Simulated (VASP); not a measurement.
# Sb2Ru: the band gap up a ladder of functionals, part 3 of 3

How far up the ladder of functionals must one climb to get the gap of Sb2Ru right? The start is a cell from a database of measured crystal structures.

VASP 6.6.1, plane waves and PAW; the level of theory is named at each step.

So far, least gap on mesh and path (eV): step 8 (bands, level HSE06, k 3×2×4) 0.524; step 9 (bands, level HSE03, k 3×2×4) 0.366.

### Step 11. Bands with TB-mBJ + SOC

This step: TB-mBJ, spin-orbit coupling; plane waves and PAW (Sb, Ru_pv) (VASP 6.6.1).

File INCAR:

```
SYSTEM = Sb2Ru
PREC = Accurate
ENCUT = 400
EDIFF = 1E-06
NELM = 150
ISMEAR = 0
SIGMA = 0.02
LREAL = .FALSE.
ALGO = Normal
METAGGA = MBJ
LASPH = .TRUE.
LNONCOLLINEAR = .TRUE.
MAGMOM = 0 0 0 0 0 0 0 0 0 0 0 0 0 0 0 0 0 0
NBANDS = 60
GGA_COMPAT = .FALSE.
LSORBIT = .TRUE.
LMAXMIX = 4
LORBIT = 11
LWAVE = .FALSE.
LCHARG = .FALSE.
KPAR = 4
NCORE = 2
```

File POSCAR:

```
Sb2Ru
1.0
    5.9514000000      0.0000000000      0.0000000000
    0.0000000000      6.6743000000      0.0000000000
    0.0000000000      0.0000000000      3.1790000000
Sb Ru
4 2
Direct
    0.1812000000      0.3590000000      0.0000000000
    0.8188000000      0.6410000000      0.0000000000
    0.6812000000      0.1410000000      0.5000000000
    0.3188000000      0.8590000000      0.5000000000
    0.0000000000      0.0000000000      0.0000000000
    0.5000000000      0.5000000000      0.5000000000
```

File KPOINTS:

```
Automatic mesh
0
Gamma
3 3 6
0 0 0
```

File KPOINTS_OPT:

```
Line mode
16
Line-mode
Reciprocal
  0.00000000   0.00000000   0.00000000 GAMMA
  0.00000000   0.00000000   0.50000000 X

  0.00000000   0.00000000   0.50000000 X
  0.50000000   0.00000000   0.50000000 S

  0.50000000   0.00000000   0.50000000 S
  0.50000000   0.00000000   0.00000000 Y

  0.50000000   0.00000000   0.00000000 Y
  0.00000000   0.00000000   0.00000000 GAMMA

  0.00000000   0.00000000   0.00000000 GAMMA
  0.00000000   0.50000000   0.00000000 Z

  0.00000000   0.50000000   0.00000000 Z
  0.00000000   0.50000000   0.50000000 U

  0.00000000   0.50000000   0.50000000 U
  0.50000000   0.50000000   0.50000000 R

  0.50000000   0.50000000   0.50000000 R
  0.50000000   0.50000000   0.00000000 T

  0.50000000   0.50000000   0.00000000 T
  0.00000000   0.50000000   0.00000000 Z

  0.50000000   0.00000000   0.00000000 Y
  0.50000000   0.50000000   0.00000000 T

  0.00000000   0.50000000   0.50000000 U
  0.00000000   0.00000000   0.50000000 X

  0.50000000   0.00000000   0.50000000 S
  0.50000000   0.50000000   0.50000000 R
```

The projector-augmented-wave data sets are Sb and Ru_pv (PBE family, release 64).

Command:

```sh
$ mpirun -np 8 vasp_ncl
```

Elapsed: 6.3 min, on 8 MPI ranks of AMD EPYC 7R43, shared host; peak memory 2.8 GiB; 50 min of CPU time.

Electronic bands along the path, in eV, zero at the valence-band top; v1 is the highest filled band, c1 the lowest empty one:

| point | v4 | v3 | v2 | v1 | c1 | c2 | c3 | c4 |
| --- | --- | --- | --- | --- | --- | --- | --- | --- |
| Γ | -0.80 | -0.80 | -0.66 | -0.66 | 1.89 | 1.89 | 2.58 | 2.58 |
| 0.47 of the way | -1.01 | -1.01 | -0.82 | -0.82 | 0.27 | 0.27 | 1.37 | 1.37 |
| X | -0.74 | -0.74 | -0.74 | -0.74 | 0.75 | 0.75 | 0.75 | 0.75 |
| 0.53 of the way | -0.70 | -0.70 | -0.68 | -0.68 | 0.93 | 0.93 | 0.96 | 0.96 |
| S | -1.03 | -1.03 | -1.00 | -1.00 | 1.17 | 1.17 | 1.19 | 1.19 |
| 0.53 of the way | -0.65 | -0.65 | -0.58 | -0.58 | 1.74 | 1.74 | 1.80 | 1.80 |
| Y | -0.82 | -0.82 | -0.82 | -0.82 | 2.95 | 2.95 | 2.95 | 2.95 |
| 0.53 of the way | -0.79 | -0.79 | -0.70 | -0.70 | 2.10 | 2.10 | 3.01 | 3.01 |
| Γ | -0.80 | -0.80 | -0.66 | -0.66 | 1.89 | 1.89 | 2.58 | 2.58 |
| 0.53 of the way | -0.72 | -0.72 | -0.67 | -0.67 | 2.03 | 2.03 | 2.46 | 2.46 |
| Z | -0.58 | -0.58 | -0.58 | -0.58 | 2.48 | 2.48 | 2.48 | 2.48 |
| 0.53 of the way | -0.31 | -0.31 | -0.30 | -0.30 | 0.78 | 0.78 | 0.82 | 0.82 |
| U | -0.10 | -0.10 | -0.02 | -0.02 | 0.68 | 0.68 | 0.71 | 0.71 |
| 0.47 of the way | -0.36 | -0.36 | -0.35 | -0.35 | 0.77 | 0.77 | 0.81 | 0.81 |
| R | 0.00 | 0.00 | 0.00 | 0.00 | 0.84 | 0.84 | 0.84 | 0.84 |
| 0.47 of the way | -0.57 | -0.57 | -0.57 | -0.57 | 0.88 | 0.88 | 0.88 | 0.88 |
| T | -0.76 | -0.76 | -0.76 | -0.76 | 1.56 | 1.56 | 1.56 | 1.56 |
| 0.47 of the way | -0.83 | -0.83 | -0.83 | -0.83 | 1.95 | 1.95 | 1.95 | 1.95 |
| Z | -0.58 | -0.58 | -0.58 | -0.58 | 2.48 | 2.48 | 2.48 | 2.48 |
| jump to Y | -0.82 | -0.82 | -0.82 | -0.82 | 2.95 | 2.95 | 2.95 | 2.95 |
| 0.47 of the way | -0.84 | -0.84 | -0.84 | -0.84 | 2.34 | 2.34 | 2.34 | 2.34 |
| T | -0.76 | -0.76 | -0.76 | -0.76 | 1.56 | 1.56 | 1.56 | 1.56 |
| jump to U | -0.10 | -0.10 | -0.02 | -0.02 | 0.68 | 0.68 | 0.71 | 0.71 |
| 0.47 of the way | -0.91 | -0.91 | -0.89 | -0.89 | 0.72 | 0.72 | 0.75 | 0.75 |
| X | -0.74 | -0.74 | -0.74 | -0.74 | 0.75 | 0.75 | 0.75 | 0.75 |
| jump to S | -1.03 | -1.03 | -1.00 | -1.00 | 1.17 | 1.17 | 1.19 | 1.19 |

Of the projections kept (Sb, Ru), the largest for each band there; the rest of the weight can lie on other orbitals:

```
point       v4       v3       v2       v1       c1       c2       c3       c4
    Γ  Ru 0.97  Ru 0.97  Ru 0.94  Ru 0.94  Ru 0.83  Ru 0.83  Sb 0.92  Sb 0.92
    X  Ru 0.79  Ru 0.79  Ru 0.79  Ru 0.79  Ru 0.88  Ru 0.88  Ru 0.88  Ru 0.88
    S  Ru 0.86  Ru 0.86  Ru 0.87  Ru 0.87  Ru 0.92  Ru 0.92  Ru 0.91  Ru 0.91
    Y  Sb 0.51  Sb 0.51  Sb 0.51  Sb 0.51  Sb 0.65  Sb 0.65  Sb 0.65  Sb 0.65
    Γ  Ru 0.97  Ru 0.97  Ru 0.94  Ru 0.94  Ru 0.83  Ru 0.83  Sb 0.92  Sb 0.92
    Z  Ru 0.74  Ru 0.74  Ru 0.74  Ru 0.74  Sb 0.57  Sb 0.57  Sb 0.57  Sb 0.57
```

The gap is 0.21 eV, indirect. Against TB-mBJ that is +0.05 eV, on another mesh; this run took 5.3 times the core time. The gap lies -0.08 eV from the measured 0.29 eV.

### Step 12. The ladder as a table

This step: ladder of functionals on one cell; plane waves and PAW (VASP 6.6.1).

No new run; the numbers come from the runs before.

A gap of 0 means none; cost is the wall time of each run, as given at its step, times its ranks, without the set-up around it. Results by level, by row:

| level | gap (eV) | least direct gap (eV) | pressure (GPa) | cost (core minutes) |
| --- | --- | --- | --- | --- |
| LDA | 0 | - | -2.4 | 8.53 |
| PBEsol | 0 | - | -0.53 | 7.2 |
| r2SCAN | 0.126 | 0.761 | 2.48 | 24 |
| TB-mBJ | 0.165 | 0.747 | - | 9.47 |
| TPSS | 0 | - | 2.22 | 22.8 |
| HSE06 | 0.524 | 1.343 | - | 150 |
| HSE03 | 0.366 | 1.139 | - | 169 |
| PBEsol + SOC | 0 | - | -0.35 | 25.7 |
| TB-mBJ + SOC | 0.214 | 0.7 | - | 50.4 |

### Step 13. What came out

| Item | Value |
| --- | --- |
| gap, LDA | none |
| gap, PBEsol | none |
| gap, r2SCAN | 0.126 eV |
| gap, TB-mBJ | 0.165 eV |
| gap, TPSS | none |
| gap, HSE06 | 0.524 eV |
| gap, HSE03 | 0.366 eV |
| gap, PBEsol + SOC | none |
| gap, TB-mBJ + SOC | 0.214 eV |

What this shows: For Sb2Ru, without spin-orbit coupling, the functional decides between no gap (LDA) and 0.524 eV (HSE06), while across these levels the cost spans a factor of 23. The cheapest level with spin-orbit coupling whose gap lies within 0.15 eV of experiment (a bound picked here) is TB-mBJ + SOC, at 50 core minutes. HSE06 gives 0.52 eV where PBEsol gives none, at about 21 times the core time, though on fewer points of the path. TB-mBJ lands -0.36 eV from HSE06 at 6.3 % of its cost. LDA, PBEsol, TPSS and PBEsol + SOC give no gap, while the others do. A closed gap counts as 0 beside experiment, though overlapping or inverted bands miss by more. All levels use one geometry, and one mesh but for spin-orbit runs, kept coarse to afford the hybrids, so no gap here is fully converged. Costs come from a shared host, and the hybrids use PRECFOCK = Fast. These are single-particle gaps of a static lattice, without excitons or temperature.

Calculation against experiment:

| quantity | measured | PBEsol + spin-orbit | TB-mBJ + spin-orbit |
| --- | --- | --- | --- |
| band gap (least gap) (eV) | 0.29 | 0.00 (-0.29 eV) | 0.21 (-0.08 eV) |

Measured values from arxiv:0910.0784 (2009).

How well it matches: For the band gap, of the levels listed nearest comes TB-mBJ + spin-orbit (-0.08 eV, fair agreement) and farthest PBEsol + spin-orbit (-0.29 eV, a clear miss). Zero-point and thermal motion shift the measured gap. No cell relaxation is part of this session.

[Lines on the potential files, build, host, timing and source positions are cut from VASP's logs without a mark.]

[Logs are printed without paths, hosts, clocks, repeated set-up lines and the standing remarks that a program may print on its own settings, such as how far it seeks lower states.]

[Hosts, paths, dates, database ids (printed as entryN), source tags and the programs' standing remarks are cut or masked in the printed files.]

[A measured line is paired with the nearest computed mode of its activity, which favours agreement.]

[In band tables of VASP the shares of atoms and orbitals are scaled to a sum of 1 inside the atoms' spheres.]
